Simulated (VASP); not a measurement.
# Ta3Ru2 (P4mm) in VASP: single point with PBEsol

Aim: the single point of Ta3Ru2 with PBEsol.

All numbers are computed with VASP 6.6.1; they aren't measurements. Logs are shortened: lines on timing, memory, paths and dates and some standing lists are left out, and cuts for length are marked.

### Step 1. The cell of the first run

Symmetry: P4mm, No. 99, tetragonal system. Conventional cell: a = 3.189 Å, b = 3.189 Å, c = 16.386 Å, α = 90.00°, β = 90.00°, γ = 90.00°. Within 3.7 Å of Ta (site symmetry 4mm) lie 4 Ru at 2.78 Å and 9 Ta at 2.79 to 3.19 Å. Ta (site symmetry 4mm) has 4 Ru at 2.78 Å and 9 Ta at 3.13 to 3.28 Å within 3.7 Å. Ta (site symmetry 4mm) has 8 Ru at 2.71 to 2.72 Å and 6 Ta at 3.05 to 3.19 Å within 3.6 Å. Ta (site symmetry 4mm) has 8 Ru at 2.72 Å and 6 Ta at 3.05 to 3.19 Å within 3.6 Å. Ta (site symmetry 4mm) has 8 Ru at 2.71 to 2.72 Å and 6 Ta at 3.05 to 3.19 Å within 3.6 Å. Within 3.7 Å of Ta (site symmetry 4mm) lie 12 Ta at 2.79 to 3.28 Å and 1 Ru at 3.26 Å. Within 3.6 Å of Ru (site symmetry 4mm) lie 8 Ta at 2.71 to 2.78 Å and 5 Ru at 3.03 to 3.19 Å. Within 3.6 Å of Ru (site symmetry 4mm) lie 8 Ta at 2.72 Å and 6 Ru at 3.03 to 3.19 Å.

### Step 2. Single point, PBEsol (the distance across one plane changed)

The input, INCAR:

```
  ALGO = Normal
  EDIFF = 1E-6
  ENCUT = 500
  GGA = PS
  GGA_COMPAT = F
  ISIF = 2
  ISMEAR = 0
  LASPH = T
  LCHARG = T
  LELF = T
  LREAL = F
  LVHAR = T
  LWAVE = F
  NBANDS = 72
  NELM = 120
  PREC = Accurate
  SIGMA = 0.15
```

The input, KPOINTS:

```
k-points
0
Gamma
  12 12 3
```

The input, POSCAR:

```
Ta3Ru2
1.0
   -3.1889496264      0.0000000000      0.0000000000
    0.0000000000     -3.1889496264      0.0000000000
    0.0000000000      0.0000000000     16.3859032188
Ta Ru
6 4
Direct
    1.0000000000      0.0000000000      0.8042300730
    1.0000000000      0.0000000000      0.0499956828
    1.0000000000      1.0000000000      0.2408019866
    1.0000000000      1.0000000000      0.4271128779
    1.0000000000      1.0000000000      0.6134237692
    0.5000000000      0.5000000000      0.9042273528
    0.5000000000      0.5000000000      0.1492116130
    0.5000000000      0.5000000000      0.3341632968
    0.5000000000      0.5000000000      0.5200624590
    0.5000000000      0.5000000000      0.7050141428
```

Potentials or basis: VASP PAW PBE potentials, release 64 (Ta_pv, Ru_pv).

Started as:

```bash
> cat potpaw_PBE.64/Ta_pv/POTCAR potpaw_PBE.64/Ru_pv/POTCAR > POTCAR
> mpirun -np 1 vasp_std > vasp.out
```

OUTCAR:

```text
EDIFF = 1E-6
   ENCUT = 500
   GGA = PS
   ISIF = 2
   ISMEAR = 0
   LASPH = T
   LREAL = F
   NELM = 120
   PREC = Accurate

 ion  position               nearest neighbor table
   1  0.000  0.000  0.804-  10 2.78  10 2.78  10 2.78  10 2.78   6 2.79   6 2.79   6 2.79   6 2.79
                             5 3.13
   2  0.000  0.000  0.050-   7 2.78   7 2.78   7 2.78   7 2.78   3 3.13   6 3.28   6 3.28   6 3.28
                             6 3.28
   3  0.000  0.000  0.241-   7 2.71   7 2.71   7 2.71   7 2.71   8 2.72   8 2.72   8 2.72   8 2.72
                             4 3.05   2 3.13
   4  0.000  0.000  0.427-   8 2.72   9 2.72   8 2.72   9 2.72   8 2.72   9 2.72   8 2.72   9 2.72
                             5 3.05   3 3.05
   5  0.000  0.000  0.613-  10 2.71  10 2.71  10 2.71  10 2.71   9 2.72   9 2.72   9 2.72   9 2.72
                             4 3.05   1 3.13
   6  0.500  0.500  0.904-   1 2.79   1 2.79   1 2.79   1 2.79  10 3.26   2 3.28   2 3.28   2 3.28
                             2 3.28
   7  0.500  0.500  0.149-   3 2.71   3 2.71   3 2.71   3 2.71   2 2.78   2 2.78   2 2.78   2 2.78
                             8 3.03
   8  0.500  0.500  0.334-   4 2.72   4 2.72   4 2.72   4 2.72   3 2.72   3 2.72   3 2.72   3 2.72
                             7 3.03   9 3.05
   9  0.500  0.500  0.520-   4 2.72   4 2.72   4 2.72   4 2.72   5 2.72   5 2.72   5 2.72   5 2.72
                            10 3.03   8 3.05
  10  0.500  0.500  0.705-   5 2.71   5 2.71   5 2.71   5 2.71   1 2.78   1 2.78   1 2.78   1 2.78
                             9 3.03   6 3.26

  LATTYP: Found a simple tetragonal cell.
 ALAT       =     3.1889496264
 C/A-ratio  =     5.1383386815

  Lattice vectors:

 A1 = (  -3.1889496264,   0.0000000000,   0.0000000000)
 A2 = (   0.0000000000,  -3.1889496264,   0.0000000000)
 A3 = (   0.0000000000,   0.0000000000,  16.3859032188)

Analysis of symmetry for initial positions (statically):
=====================================================================
 Subroutine PRICEL returns:
 Original cell was already a primitive cell.

 Routine SETGRP: Setting up the symmetry group for a
 simple tetragonal supercell.

 Subroutine GETGRP returns: Found  8 space group operations
 (whereof  8 operations were pure point group operations)
 out of a pool of 16 trial point group operations.

The static configuration has the point symmetry C_4v.

Analysis of symmetry for dynamics (positions and initial velocities):
=====================================================================
 Subroutine PRICEL returns:
 Original cell was already a primitive cell.

 Routine SETGRP: Setting up the symmetry group for a
 simple tetragonal supercell.

 Subroutine GETGRP returns: Found  8 space group operations
 (whereof  8 operations were pure point group operations)
 out of a pool of 16 trial point group operations.

The dynamic configuration has the point symmetry C_4v.

 Subroutine INISYM returns: Found  8 space group operations
 (whereof  8 operations are pure point group operations),
 and found     1 'primitive' translations

----------------------------------------------------------------------------------------

                                     Primitive cell

  volume of cell :     166.6348

  direct lattice vectors                    reciprocal lattice vectors
    -3.188949626  0.000000000  0.000000000    -0.313582877  0.000000000  0.000000000
     0.000000000 -3.188949626  0.000000000     0.000000000 -0.313582877  0.000000000
     0.000000000  0.000000000 16.385903219     0.000000000  0.000000000  0.061028067

  length of vectors
     3.188949626  3.188949626 16.385903219     0.313582877  0.313582877  0.061028067

  position of ions in fractional coordinates (direct lattice)
     0.000000000  0.000000000  0.804230073
     0.000000000  0.000000000  0.049995683
     0.000000000  0.000000000  0.240801987
     0.000000000  0.000000000  0.427112878
     0.000000000  0.000000000  0.613423769
     0.500000000  0.500000000  0.904227353
     0.500000000  0.500000000  0.149211613
     0.500000000  0.500000000  0.334163297
     0.500000000  0.500000000  0.520062459
     0.500000000  0.500000000  0.705014143

  ion indices of the primitive-cell ions
   primitive index   ion index
                 1           1
                 2           2
                 3           3
                 4           4
                 5           5
                 6           6
                 7           7
                 8           8
                 9           9
                10          10

----------------------------------------------------------------------------------------

 KPOINTS: k-points

Automatic generation of k-mesh.
 Grid dimensions read from file:
 generate k-points for:   12   12    3

 Generating k-lattice:

  Cartesian coordinates                     Fractional coordinates (reciprocal lattice)
    -0.026131906  0.000000000  0.000000000     0.083333333  0.000000000  0.000000000
     0.000000000 -0.026131906  0.000000000     0.000000000  0.083333333  0.000000000
     0.000000000  0.000000000  0.020342689     0.000000000  0.000000000  0.333333333

  Length of vectors
     0.026131906  0.026131906  0.020342689

  Shift w.r.t. Gamma in fractional coordinates (k-lattice)
     0.000000000  0.000000000  0.000000000

 Subroutine IBZKPT returns following result:
 ===========================================

 Found     56 irreducible k-points:

 Following reciprocal coordinates:
            Coordinates               Weight
  0.000000  0.000000  0.000000      1.000000
  0.083333  0.000000  0.000000      4.000000
  0.166667  0.000000  0.000000      4.000000
  0.250000  0.000000  0.000000      4.000000
  0.333333  0.000000  0.000000      4.000000
  0.416667  0.000000  0.000000      4.000000
[... 16 lines left out ...]
  0.333333  0.333333  0.000000      4.000000
  0.416667  0.333333  0.000000      8.000000
 [... further k-points ...]
   k-points           NKPTS =     56   k-points in BZ     NKDIM =     56   number of bands    NBANDS=     72
   number of dos      NEDOS =    301   number of ions     NIONS =     10
   total plane-waves  NPLWV =  69120
   dimension x,y,z NGX =    24 NGY =   24 NGZ =  120
   dimension x,y,z NGXF=    48 NGYF=   48 NGZF=  240
   ions per type =               6   4
   NGX,Y,Z   is equivalent  to a cutoff of  12.51, 12.51, 12.17 a.u.
   NGXF,Y,Z  is equivalent  to a cutoff of  25.02, 25.02, 24.35 a.u.
 SYSTEM =  unknown system
   PREC   = accura    normal or accurate (medium, high low for compatibility)
   ISTART =      0    job   : 0-new  1-cont  2-samecut
   ICHARG =      2    charge: 1-file 2-atom 10-const
   ISPIN  =      1    spin polarized calculation?
   LNONCOLLINEAR =      F non collinear calculations
   LSORBIT =      F    spin-orbit coupling
   LASPH  =      T    aspherical Exc in radial PAW
   ENCUT  =  500.0 eV  36.75 Ry    6.06 a.u.   5.81  5.81 29.88*2*pi/ulx,y,z
   NELM   =    120;   NELMIN=  2; NELMDL= -5     # of ELM steps
   EDIFF  = 0.1E-05   stopping-criterion for ELM
   LREAL  =      F    real-space projection
   EDIFFG = 0.1E-04   stopping-criterion for IOM
   NSW    =      0    number of steps for IOM
   IBRION =     -1    ionic relax: 0-MD 1-quasi-New 2-CG
   NFREE  =      0    steps in history (QN), initial steepest desc. (CG)
   ISIF   =      2    stress and relaxation
   ISYM   =      2    0-nonsym 1-usesym 2-fastsym
   POTIM  = 0.5000    time-step for ionic-motion
   TEBEG  =    0.0;   TEEND  =   0.0 temperature during run
   PSTRESS=    0.0 pullay stress
   NELECT =     122.0000    total number of electrons
   NUPDOWN=      -1.0000    fix difference up-down
   EMIN   =  10.00;   EMAX   =-10.00  energy-range for DOS
   EFERMI =   0.00;   METHOD = LEGACY
   ISMEAR =     0;   SIGMA  =   0.15  broadening in eV -4-tet -1-fermi 0-gaus
   EFERMI_NEDOS =   21; number of points for ismear=-14 and -15
   IALGO  =     38    algorithm
   IMIX   =      4    mixing-type and parameters
     AMIX     =   0.40;   BMIX     =  1.00
     AMIX_MAG =   1.60;   BMIX_MAG =  1.00
  volume/ion in A,a.u.               =      16.66       112.45
  Fermi-wavevector in a.u.,A,eV,Ry     =   1.475501  2.788293 29.621292  2.177104
  Thomas-Fermi vector in A             =   2.590143
   LORBIT       =      0    0 simple, 1 ext, 2 COOP (PROOUT), +10 PAW based schemes
   GGA     = PS    functional components
   LHFCALC =     F    Hartree Fock is set to
   AEXX    =    0.0000 exact exchange contribution
   IVDW    =     0    specifies the selected vdW correction
   LEPSILON=     F    determine dielectric tensor
   LRPA    =     F    only Hartree local field effects (RPA)
 non-spin polarized calculation
 Gauss-broadening in eV      SIGMA  =   0.15
  energy-cutoff  :      500.00
  volume of cell :      166.63
 maximum number of plane-waves:      4300
 NGX is ok and might be reduce to    24
   NGX = 11   NGY = 11   NGZ = 59

 number of electron     121.9999987 magnetization

 Free energy of the ion-electron system (eV)
  ---------------------------------------------------
  ext. energy  EPLUGINS =         0.00000000
  ---------------------------------------------------
  free energy    TOTEN  =      -117.29835829 eV

  energy without entropy =     -117.17593719  energy(sigma->0) =     -117.23714774

 E-fermi :   8.2615     XC(G=0): -13.0893

 val. band max:        8.2587124802   @ k =   0.0000   0.0000   0.3333
 cond. band min:       8.2674923508   @ k =   0.0833   0.0833   0.3333
 fundamental gap:      0.0087798706
 Fermi energy:         8.2615284691

 k-point     1 :       0.0000    0.0000    0.0000
  band No.  band energies     occupation
      1     -34.9634      2.00000
      2     -34.8928      2.00000
      3     -34.8824      2.00000
      4     -34.8824      2.00000
      5     -34.8685      2.00000
      6     -34.8685      2.00000
[... 64 lines left out ...]
     71       9.7526      0.00000
     72       9.8194      0.00000
[... 1723 lines left out ...]
     71      10.4661      0.00000
     72      10.9202      0.00000

 [... further k-points ...]

------------------------ aborting loop because EDIFF is reached ----------------------------------------

  FORCE on cell =-STRESS in cart. coord.  units (eV):
  Direction    XX          YY          ZZ          XY          YZ          ZX
  --------------------------------------------------------------------------------------
  -------------------------------------------------------------------------------------
  Total       -6.2626169     -6.2626169     -6.0891118      0.0000000      0.0000000     -0.0000000
  in kB      -60.2144498    -60.2144498    -58.5462157      0.0000000      0.0000000     -0.0000000
  external PRESSURE =     -59.6583717 kB  Pullay stress =       0.0000000 kB

 VOLUME and BASIS-vectors are now :
 -----------------------------------------------------------------------------
  energy-cutoff  :      500.00
  volume of cell :      166.63
      direct lattice vectors                 reciprocal lattice vectors
    -3.188949626  0.000000000  0.000000000    -0.313582877  0.000000000  0.000000000
     0.000000000 -3.188949626  0.000000000     0.000000000 -0.313582877  0.000000000
     0.000000000  0.000000000 16.385903219     0.000000000  0.000000000  0.061028067

 POSITION                                       TOTAL-FORCE (eV/Angst)
 -----------------------------------------------------------------------------------
      0.00000      0.00000     13.17804        -0.000000     -0.000000     -0.591362
      0.00000      0.00000      0.81922        -0.000000     -0.000000     -2.004667
      0.00000      0.00000      3.94576        -0.000000     -0.000000     -0.211994
      0.00000      0.00000      6.99863        -0.000000     -0.000000      0.182682
      0.00000      0.00000     10.05150        -0.000000     -0.000000     -0.047858
     -1.59447     -1.59447     14.81658        -0.000000      0.000000      2.819344
     -1.59447     -1.59447      2.44497        -0.000000      0.000000     -0.304620
     -1.59447     -1.59447      5.47557        -0.000000     -0.000000     -0.015430
     -1.59447     -1.59447      8.52169        -0.000000     -0.000000     -0.056589
     -1.59447     -1.59447     11.55229         0.000000      0.000000      0.230496
 -----------------------------------------------------------------------------------
    total drift:                               -0.000000      0.000000      0.000124

  FREE ENERGIE OF THE ION-ELECTRON SYSTEM (eV)
  ---------------------------------------------------
  free  energy   TOTEN  =      -117.2983582929 eV

  energy  without entropy=     -117.1759371870  energy(sigma->0) =     -117.23714774
```

Wall time 20 min (1 thread of AMD EPYC 9755, shared host); peak memory 0.53 GiB.

What came out:

```
Free energy            : -117.2984 eV
Pressure               : -6.0 GPa
Largest force          : 2.819 eV/Å
Band gap on the k mesh : zero (bands 61 and 62 overlap by 0.57 eV)
```

Forces on the atoms (eV/Å):
```
Ta   0.000  0.000 -0.591
Ta   0.000  0.000 -2.005
Ta   0.000  0.000 -0.212
Ta   0.000  0.000  0.183
Ta   0.000  0.000 -0.048
Ta   0.000  0.000  2.819
Ru   0.000  0.000 -0.305
Ru   0.000  0.000 -0.015
Ru   0.000  0.000 -0.057
Ru   0.000  0.000  0.230
```

Caveat: the cell differs from its parent crystal (the distance across one plane changed); the cell stands under tension; the PAW data sets were made with another functional, which shifts forces and pressure a little; spin-orbit coupling is left out, which moves the levels of the heavy elements.
